Two calculations with functionals of the same family, run at different settings and without any explicit van der Waals attraction, disagree by 0.83 Å on the distance from one layer of bismuth selenide to the next, centre to centre. In the plane of the layer they differ by only 0.06 Å. One meets the experiment and the other misses it badly.

The experiment is in "Far-infrared transparent conductors" (2023, doi:10.1038/s41377-023-01139-w). A selenide film was sputtered and annealed, and its layer spacing was read from a high-resolution electron micrograph. A quintuple layer is five atomic sheets, Se–Bi–Se–Bi–Se. The repeat includes the gap to the next layer, so it equals a third of the hexagonal axis c.

quantity, as the paper describes it                     measured                    unit  conditions  method  source
interlayer distance: quintuple-layer thickness along c  9.55 (printed as 0.955 nm)  Å     –           HRTEM   this paper

The film is polycrystalline and short of selenium, Bi₂Se₂.₄, whereas the model is perfect Bi₂Se₃. That looks harmless here: the deposited crystal structure used as the start has c = 28.64 Å, or 9.545 Å per layer, and the film agrees with it. The scale of the image is more doubtful: the paper's text gives no error or calibration for it, and an error of roughly 1 %, or 0.1 Å, would be ordinary. The film's (00l) diffraction peaks, which the paper reports, could fix c more sharply.

The calculations relax cell and atoms together in VASP 6.6.1. PBE was expected to hold the layers too loosely, and was run with a coarse mesh and a low cutoff as a quick first look. PBEsol, built for the lattice constants of solids, was expected to give a shorter cell. PBE+D3(BJ), which adds the missing attraction at little extra cost, should suit a layered crystal better than plain PBE. Its relaxation did not finish in time, nor did those with AM05 and RPBE. An LDA relaxation and a further PBE one timed out. Two levels are compared here.

quantity                          level                       computed  measured  computed − measured
quintuple-layer repeat (c/3) (Å)  PBE, coarse k mesh, 300 eV  10.351    9.55      +0.801 (+8.4 %)
                                  PBEsol                      9.523               −0.027 (−0.3 %)

The PBEsol value is 0.03 Å short. Its nuclei are static, and from memory zero-point and thermal motion typically lengthen such a crystal across the layers by 0.3 to 0.6 %, or 0.03 to 0.06 Å, so the shortfall has the expected sign and size. Given the image scale, agreement within about 1 % is all that can be claimed. The same correction would make the PBE miss worse.

The second PBEsol relaxation starts from the cell found by the first. GGA = PS selects the functional, ISIF = 3 frees the cell, and spin–orbit coupling is not switched on. The three vectors of the rhombohedral cell share one third component, and that number, under "direct lattice vectors", is the layer repeat. Between input and output it moves by less than 0.001 Å.

The input:

    === INCAR ===
    SYSTEM = Bi2Se3
      PREC = Accurate
      ENCUT = 600
      EDIFF = 1E-7
      ISMEAR = 0
      SIGMA = 0.03
      LREAL = .False.
      LASPH = .True.
      NELM = 80
      ALGO = Normal
      ISIF = 3
      LWAVE = .False.
      LCHARG = .False.
      GGA = PS
      IBRION = 2
      NSW = 90
      EDIFFG = -0.005
    === KPOINTS ===
    Automatic mesh
    0
    Gamma
      8 8 8
      0 0 0
    === POSCAR ===
    Bi2Se3
    1.0
        2.0659354992      1.1927684166      9.5231891998
       -2.0659354992      1.1927684166      9.5231891998
        0.0000000000     -2.3855368333      9.5231891998
      Bi              Se
         2     3
    Direct
         0.4002891857589822    0.4002891857589822    0.4002891857589822
         0.5997108142410178    0.5997108142410178    0.5997108142410178
         0.0000000000000000    0.0000000000000000    0.0000000000000000
         0.2114285616269133    0.2114285616269133    0.2114285616269133
         0.7885714383730866    0.7885714383730866    0.7885714383730866
    === PAW datasets ===
    Bi_d Se (PBE set)
    [the cell comes from an earlier relaxation]

Run as:

    mpirun -np 1 vasp_std > vasp.out

Printed output ([...] marks what is left out):

    --- OSZICAR ---
       1 F= -.22052327E+02 E0= -.22052326E+02  d E =-.220523E+02
       2 F= -.22052333E+02 E0= -.22052332E+02  d E =-.668547E-05
    --- OUTCAR ---
     Subroutine INISYM returns: Found 12 space group operations
     Found     65 irreducible k-points:
    [...]
      in kB       -0.0187891     -0.0187891     -0.1264141      0.0000000      0.0000000      0.0000000
      external PRESSURE =      -0.0546641 kB  Pullay stress =       0.0000000 kB
    [...]
     VOLUME and BASIS-vectors are now :
      energy-cutoff  :      600.00
      volume of cell :      140.85
          direct lattice vectors                 reciprocal lattice vectors
         2.066240253  1.192944366  9.523467995     0.241985413  0.139710343  0.035001255
        -2.066240253  1.192944366  9.523467995    -0.241985413  0.139710343  0.035001255
         0.000000000 -2.385888732  9.523467995     0.000000000 -0.279420686  0.035001255
    [...]
     POSITION                                       TOTAL-FORCE (eV/Angst)
          0.00000     -0.00000     11.43679         0.000000     -0.000000      0.004994
          0.00000     -0.00000     17.13362         0.000000      0.000000     -0.004994
         -0.00000      0.00000      0.00000         0.000000      0.000000     -0.000000
          0.00000     -0.00000      6.04051         0.000000      0.000000     -0.001083
          0.00000     -0.00000     22.52989         0.000000     -0.000000      0.001083
    [...]
      FREE ENERGIE OF THE ION-ELECTRON SYSTEM (eV)
      free  energy   TOTEN  =       -22.0523334195 eV
      energy  without entropy=      -22.0523311999  energy(sigma->0) =      -22.05233231
    [...]
     reached required accuracy - stopping structural energy minimisation
    [...]

It took 43 min of wall time (42 min of CPU time) on 1 MPI rank of Intel Xeon Platinum 8559C (Emerald Rapids), shared host; peak memory 1.1 GiB.

For PBE the first relaxation is the instructive one, because it shows the layers parting. The repeat starts at 9.545 Å and ends at 10.348 Å; a restart from there gave the tabled 10.351 Å. The mesh, the cutoff and the bismuth dataset all differ from those of the PBEsol run.

The input:

    === INCAR ===
    SYSTEM = Bi2Se3
    PREC = Accurate ; ENCUT = 300
    EDIFF = 1E-6 ; ISMEAR = 0
    SIGMA = 0.03 ; LREAL = .FALSE.
    LASPH = .TRUE. ; NELM = 80
    ALGO = Normal ; ISIF = 3
    LWAVE = .FALSE. ; LCHARG = .FALSE.
    GGA = PE ; IBRION = 2
    NSW = 90 ; EDIFFG = -0.01
    === KPOINTS ===
    Automatic mesh
    0
    G
      4 4 4
      0 0 0
    === POSCAR ===
    Bi2Se3
    1.0
        2.0715000000      1.1959810826      9.5453333333
       -2.0715000000      1.1959810826      9.5453333333
        0.0000000000     -2.3919621653      9.5453333333
    Bi Se
    2 3
    Direct
        0.4008000000      0.4008000000      0.4008000000
        0.5992000000      0.5992000000      0.5992000000
        0.0000000000      0.0000000000      0.0000000000
        0.2117000000      0.2117000000      0.2117000000
        0.7883000000      0.7883000000      0.7883000000
    === PAW datasets ===
    Bi Se (PBE set)

Run as:

    mpirun -np 1 vasp_std > vasp.out

Output ([...] marks what is left out):

    --- OSZICAR ---
       1 F= -.20169005E+02 E0= -.20169005E+02  d E =-.201690E+02
       2 F= -.20189385E+02 E0= -.20189385E+02  d E =-.203797E-01
       3 F= -.20208815E+02 E0= -.20208815E+02  d E =-.398097E-01
    [...]
      14 F= -.20242870E+02 E0= -.20242870E+02  d E =-.892355E-02
      15 F= -.20243133E+02 E0= -.20243133E+02  d E =-.262950E-03
      16 F= -.20243790E+02 E0= -.20243790E+02  d E =-.920020E-03
    --- OUTCAR ---
     Subroutine INISYM returns: Found 12 space group operations
     Found     13 irreducible k-points:
       k-points           NKPTS =     13   k-points in BZ     NKDIM =     13   number of bands    NBANDS=     18
    [...]
      in kB        0.2629966      0.2629966      0.0340321     -0.0000000     -0.0000000      0.0000000
      external PRESSURE =       0.1866751 kB  Pullay stress =       0.0000000 kB
    [...]
     VOLUME and BASIS-vectors are now :
      energy-cutoff  :      300.00
      volume of cell :      157.20
          direct lattice vectors                 reciprocal lattice vectors
         2.094082687  1.209019203 10.348262586     0.238768031  0.137852787  0.032211526
        -2.094082687  1.209019203 10.348262586    -0.238768031  0.137852787  0.032211526
         0.000000000 -2.418038406 10.348262586     0.000000000 -0.275705574  0.032211526
    [...]
     POSITION                                       TOTAL-FORCE (eV/Angst)
          0.00000     -0.00000     12.28756         0.000000     -0.000000      0.005471
          0.00000     -0.00000     18.75723        -0.000000      0.000000     -0.005471
          0.00000     -0.00000      0.00000         0.000000      0.000000      0.000000
          0.00000     -0.00000      6.84720         0.000000     -0.000000      0.004063
          0.00000     -0.00000     24.19759        -0.000000      0.000000     -0.004063
    [...]
      FREE ENERGIE OF THE ION-ELECTRON SYSTEM (eV)
      free  energy   TOTEN  =       -20.2437896417 eV
      energy  without entropy=      -20.2437896417  energy(sigma->0) =      -20.24378964
    [...]
     reached required accuracy - stopping structural energy minimisation
    [...]

The run used 7.6 min of wall time (7.6 min of CPU time) on 1 MPI rank of AMD EPYC 9R45 96, shared host; peak memory 0.42 GiB.

With both stages counted, the coarse PBE cell took about ten minutes of CPU time and the PBEsol cell about two hours. Settings and processors differ, so this gives only the scale of the work.

The coarse settings are the first suspect for the PBE miss. Too low a cutoff normally leaves a relaxed cell too small, not too large. The PBE relaxation that timed out had also swollen, from 141.89 to 153.93 Å³, while the unfinished LDA cell had shrunk to 137.46 Å³. Neither is a final value, but the swelling is not peculiar to the coarse run. How far a finer mesh and cutoff would shift the 10.351 Å is open.

The paper's own PBE calculation for rhombohedral Bi₂Se₃, with a 550 eV cutoff, gives a lattice parameter of 10.42 Å, which the authors call consistent with a cited experimental 10.40 Å. Read as a layer repeat, 10.42 Å would lie close to the PBE result here, but 10.40 Å would then contradict the micrograph. Nor does 10.40 Å fit a, c or the rhombohedral edge of the crystal, which a and c together put at about 9.8 Å. The computed 10.42 Å, read as that edge, would fall between the 9.82 Å of PBEsol and the 10.6 Å of coarse PBE: a swollen cell, but less so than the coarse one. What the pair refers to is unclear, so little can rest on it. The paper's computed Bi–Se bonds, 2.86 and 3.05 Å in a Bi₈Se₁₂ cell, are easier to place: PBEsol gives 2.856 and 3.058 Å, though with three of each around every bismuth atom, where the paper counts two short and four long.

The outputs show where the extra length sits. Subtracting the height of the selenium at 6.847 Å from the PBE repeat of 10.348 Å leaves 3.50 Å from the centre of a layer to its outer sheet. The same step in PBEsol, 9.523 less 6.041, leaves about 3.5 Å too, shorter by only some 0.02 Å. The layers are almost equally thick, and nearly all of the 0.83 Å is empty gap. A difference between bismuth datasets would hardly act there alone, and spin–orbit coupling is absent from both runs, including the one that agrees.

That leaves the weak binding between layers as the likely cause, which theory leads one to expect of PBE without dispersion. PBEsol lacks dispersion too; its exchange is merely less repulsive where the densities of neighbouring layers barely overlap. Its 9.523 Å is therefore a good length reached without the force that should hold the layers together, and it is no warrant for the next layered crystal.

Results with r2SCAN are not shown here.
